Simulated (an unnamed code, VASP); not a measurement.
# AlN: VASP beside the unnamed code, part 2 of 3

One calculation is typed for both programs; each brings its own data sets. How far apart do they land? The cell is taken from a series of runs on this material, whose earlier steps may have relaxed, scaled, displaced or heated it; both programs get it as it stands.

VASP 6.6.1 and the unnamed code.

So far: The starting structure; VASP: zone-centre phonons, PBE.

## 2. VASP: zone-centre phonons, PBE (continued)

Level of this step: PBE; plane waves and PAW (N, Al) (VASP).

OUTCAR, selected parts (step 2):

```text
ion  position               nearest neighbor table
   1  0.333  0.667  0.381-   4 1.90   4 1.90   4 1.90   3 1.91
   2  0.667  0.333  0.881-   3 1.90   3 1.90   3 1.90   4 1.91
   3  0.333  0.667  0.999-   2 1.90   2 1.90   2 1.90   1 1.91   4 3.09   4 3.09   4 3.09   4 3.09
                             4 3.09   4 3.09
   4  0.667  0.333  0.499-   1 1.90   1 1.90   1 1.90   2 1.91   3 3.09   3 3.09   3 3.09   3 3.09
                             3 3.09   3 3.09

  LATTYP: Found a hexagonal cell.
 ALAT       =     3.1297714740
 C/A-ratio  =     1.6030942412

 Subroutine GETGRP returns: Found 12 space group operations
 (whereof  6 operations were pure point group operations)

The static configuration has the point symmetry C_3v.
 The point group associated with its full space group is C_6v.

 Found     48 irreducible k-points:

   k-points           NKPTS =     48   k-points in BZ     NKDIM =     48   number of bands    NBANDS=     14

   dimension x,y,z NGX =    28 NGY =   28 NGZ =   40
   dimension x,y,z NGXF=    56 NGYF=   56 NGZF=   80

   ENCUT  =  600.0 eV  44.10 Ry    6.64 a.u.   6.25  6.25 10.02*2*pi/ulx,y,z

   NELECT =      16.0000    total number of electrons

 k-points in reciprocal lattice and weights: Automatic mesh
   0.00000000  0.00000000  0.00000000       0.002
   0.11111111  0.00000000  0.00000000       0.012
   0.22222222  0.00000000  0.00000000       0.012
   0.33333333  0.00000000  0.00000000       0.012
   0.44444444  0.00000000  0.00000000       0.012
   0.11111111  0.11111111  0.00000000       0.012
   0.22222222  0.11111111  0.00000000       0.025
   0.33333333  0.11111111  0.00000000       0.025
   0.44444444  0.11111111  0.00000000       0.012
[...]
0.33333333  0.22222222  0.50000000       0.025
   0.33333333  0.33333333  0.50000000       0.004

 average (electrostatic) potential at core
       1 -60.1404       2 -60.1404       3 -71.9219       4 -71.9219

 POSITION                                       TOTAL-FORCE (eV/Angst)
 -----------------------------------------------------------------------------------
     -0.00000      1.80697      1.91045         0.000000     -0.000000     -0.000698
      1.56489      0.90349      4.41911        -0.000000      0.000000     -0.000698
     -0.00000      1.80697      5.01345        -0.000000      0.000000      0.000698
      1.56489      0.90349      2.50479        -0.000000     -0.000000      0.000698
 -----------------------------------------------------------------------------------
    total drift:                                0.000000     -0.000000      0.000546

 MACROSCOPIC STATIC DIELECTRIC TENSOR (including local field effects in DFT)
 ------------------------------------------------------
           4.473116     0.000000     0.000000
           0.000000     4.473116     0.000000
           0.000000     0.000000     4.693121
 ------------------------------------------------------

 PIEZOELECTRIC TENSOR (including local field effects)  for field in x, y, z        (C/m^2)
          XX          YY          ZZ          XY          YZ          ZX
  --------------------------------------------------------------------------------
  x     0.00000     0.00000     0.00000    -0.00000     0.00000     0.34030
  y     0.00000     0.00000     0.00000    -0.00000     0.34030     0.00000
  z     0.26982     0.26982    -0.42187     0.00000     0.00000    -0.00000

 BORN EFFECTIVE CHARGES (including local field effects) (in |e|, cummulative output)
 ---------------------------------------------------------------------------------
 ion    1
    1    -2.51631     0.00000     0.00000
    2     0.00000    -2.51631     0.00000
    3     0.00000     0.00000    -2.67620
 ion    2
    1    -2.51631    -0.00000     0.00000
    2     0.00000    -2.51631     0.00000
    3     0.00000     0.00000    -2.67620
 ion    3
    1     2.51631     0.00000     0.00000
    2     0.00000     2.51631     0.00000
    3     0.00000    -0.00000     2.67620
 ion    4
    1     2.51631     0.00000    -0.00000
    2     0.00000     2.51631    -0.00000
    3     0.00000     0.00000     2.67620

 Eigenvectors and eigenvalues of the dynamical matrix
 ----------------------------------------------------

   1 f  =   21.196270 THz   133.180091 2PiTHz  707.031458 cm-1    87.660689 meV
             X         Y         Z           dx          dy          dz
     -0.000000  1.806974  1.910449     0.000000   -0.000000    0.707065
      1.564886  0.903487  4.419109     0.000000   -0.000000   -0.707065
     -0.000000  1.806974  5.013450    -0.000000    0.000000    0.007662
      1.564886  0.903487  2.504791    -0.000000    0.000000   -0.007662

   2 f  =   19.472032 THz   122.346387 2PiTHz  649.517083 cm-1    80.529819 meV
             X         Y         Z           dx          dy          dz
     -0.000000  1.806974  1.910449    -0.573774   -0.000021   -0.000000
      1.564886  0.903487  4.419109    -0.573774   -0.000021   -0.000000
     -0.000000  1.806974  5.013450     0.413259    0.000015    0.000000
      1.564886  0.903487  2.504791     0.413259    0.000015    0.000000

   3 f  =   19.472032 THz   122.346387 2PiTHz  649.517083 cm-1    80.529819 meV
             X         Y         Z           dx          dy          dz
     -0.000000  1.806974  1.910449    -0.000021    0.573774    0.000000
      1.564886  0.903487  4.419109    -0.000021    0.573774   -0.000000
     -0.000000  1.806974  5.013450     0.000015   -0.413259   -0.000000
      1.564886  0.903487  2.504791     0.000015   -0.413259   -0.000000

   4 f  =   19.099519 THz   120.005820 2PiTHz  637.091393 cm-1    78.989230 meV
             X         Y         Z           dx          dy          dz
     -0.000000  1.806974  1.910449     0.596515   -0.000009    0.000000
      1.564886  0.903487  4.419109    -0.596515    0.000009    0.000000
     -0.000000  1.806974  5.013450     0.379697   -0.000006   -0.000000
      1.564886  0.903487  2.504791    -0.379697    0.000006   -0.000000

   5 f  =   19.099519 THz   120.005820 2PiTHz  637.091393 cm-1    78.989230 meV
             X         Y         Z           dx          dy          dz
     -0.000000  1.806974  1.910449    -0.000009   -0.596515   -0.000000
      1.564886  0.903487  4.419109     0.000009    0.596515    0.000000
     -0.000000  1.806974  5.013450    -0.000006   -0.379697    0.000000
      1.564886  0.903487  2.504791     0.000006    0.379697    0.000000

   6 f  =   17.836123 THz   112.067668 2PiTHz  594.949036 cm-1    73.764246 meV
             X         Y         Z           dx          dy          dz
     -0.000000  1.806974  1.910449    -0.000000   -0.000000    0.573689
      1.564886  0.903487  4.419109     0.000000    0.000000    0.573689
     -0.000000  1.806974  5.013450    -0.000000   -0.000000   -0.413378
      1.564886  0.903487  2.504791     0.000000    0.000000   -0.413378

   7 f  =   16.062426 THz   100.923202 2PiTHz  535.784875 cm-1    66.428828 meV
             X         Y         Z           dx          dy          dz
     -0.000000  1.806974  1.910449     0.000000    0.000000   -0.007662
      1.564886  0.903487  4.419109    -0.000000   -0.000000    0.007662
     -0.000000  1.806974  5.013450    -0.000000    0.000000    0.707065
      1.564886  0.903487  2.504791     0.000000   -0.000000   -0.707065

   8 f  =    7.110624 THz    44.677370 2PiTHz  237.184895 cm-1    29.407166 meV
             X         Y         Z           dx          dy          dz
     -0.000000  1.806974  1.910449    -0.379697   -0.000054   -0.000000
      1.564886  0.903487  4.419109     0.379697    0.000054   -0.000000
     -0.000000  1.806974  5.013450     0.596515    0.000085   -0.000000
      1.564886  0.903487  2.504791    -0.596515   -0.000085   -0.000000

   9 f  =    7.110624 THz    44.677370 2PiTHz  237.184895 cm-1    29.407166 meV
             X         Y         Z           dx          dy          dz
     -0.000000  1.806974  1.910449    -0.000054    0.379697   -0.000000
      1.564886  0.903487  4.419109     0.000054   -0.379697   -0.000000
     -0.000000  1.806974  5.013450     0.000085   -0.596515   -0.000000
      1.564886  0.903487  2.504791    -0.000085    0.596515   -0.000000

  10 f/i=    0.001479 THz     0.009296 2PiTHz    0.049350 cm-1     0.006119 meV
             X         Y         Z           dx          dy          dz
     -0.000000  1.806974  1.910449    -0.411792   -0.034793   -0.000000
      1.564886  0.903487  4.419109    -0.411792   -0.034793   -0.000000
     -0.000000  1.806974  5.013450    -0.571737   -0.048307   -0.000000
      1.564886  0.903487  2.504791    -0.571737   -0.048307   -0.000000

  11 f/i=    0.001479 THz     0.009296 2PiTHz    0.049350 cm-1     0.006119 meV
             X         Y         Z           dx          dy          dz
     -0.000000  1.806974  1.910449     0.034793   -0.411792    0.000000
      1.564886  0.903487  4.419109     0.034793   -0.411792    0.000000
     -0.000000  1.806974  5.013450     0.048307   -0.571737    0.000000
      1.564886  0.903487  2.504791     0.048307   -0.571737    0.000000

  12 f/i=    0.002352 THz     0.014780 2PiTHz    0.078465 cm-1     0.009728 meV
             X         Y         Z           dx          dy          dz
     -0.000000  1.806974  1.910449    -0.000000    0.000000    0.413378
      1.564886  0.903487  4.419109    -0.000000    0.000000    0.413378
     -0.000000  1.806974  5.013450    -0.000000    0.000000    0.573689
      1.564886  0.903487  2.504791    -0.000000    0.000000    0.573689

 MACROSCOPIC STATIC DIELECTRIC TENSOR IONIC CONTRIBUTION
 ------------------------------------------------------
           3.765084     0.000000     0.000000
           0.000000     3.765084    -0.000000
           0.000000    -0.000000     5.075078
 ------------------------------------------------------

 ELASTIC MODULI CONTR FROM IONIC RELAXATION (kBar)
 Direction    XX          YY          ZZ          XY          YZ          ZX
 --------------------------------------------------------------------------------
 XX        -623.7553    303.7170    354.0088     -0.0000     -0.0000     -0.0000
 YY         303.7170   -623.7553    354.0088     -0.0000      0.0000      0.0000
 ZZ         354.0088    354.0088   -783.1702      0.0000     -0.0000      0.0000
 XY          -0.0000     -0.0000      0.0000   -463.7361      0.0000      0.0000
 YZ          -0.0000      0.0000     -0.0000      0.0000   -113.2509     -0.0000
 ZX          -0.0000      0.0000      0.0000      0.0000     -0.0000   -120.4461
 --------------------------------------------------------------------------------

 PIEZOELECTRIC TENSOR IONIC CONTR  for field in x, y, z        (C/m^2)
          XX          YY          ZZ          XY          YZ          ZX
  --------------------------------------------------------------------------------
  x    -0.00000     0.00000     0.00000     0.00000    -0.00000    -0.63366
  y    -0.00000     0.00000    -0.00000     0.00000    -0.61444    -0.00000
  z    -0.84797    -0.84797     1.87595    -0.00000     0.00000    -0.00000
```

Energies printed during the response cycles are not total energies of the cell.

(Continued in part 3 of 3.)

[Lines on the potential files, build, host, timing and source positions are cut from VASP's logs without a mark.]

[Logs are printed without paths, hosts, clocks, repeated set-up lines and the standing remarks that a program may print on its own settings, such as how far it seeks lower states.]

[Hosts, paths, dates, database ids (printed as entryN), source tags and the programs' standing remarks are cut or masked in the printed files.]

[VASP runs that did not converge can be left out without a line of their own.]
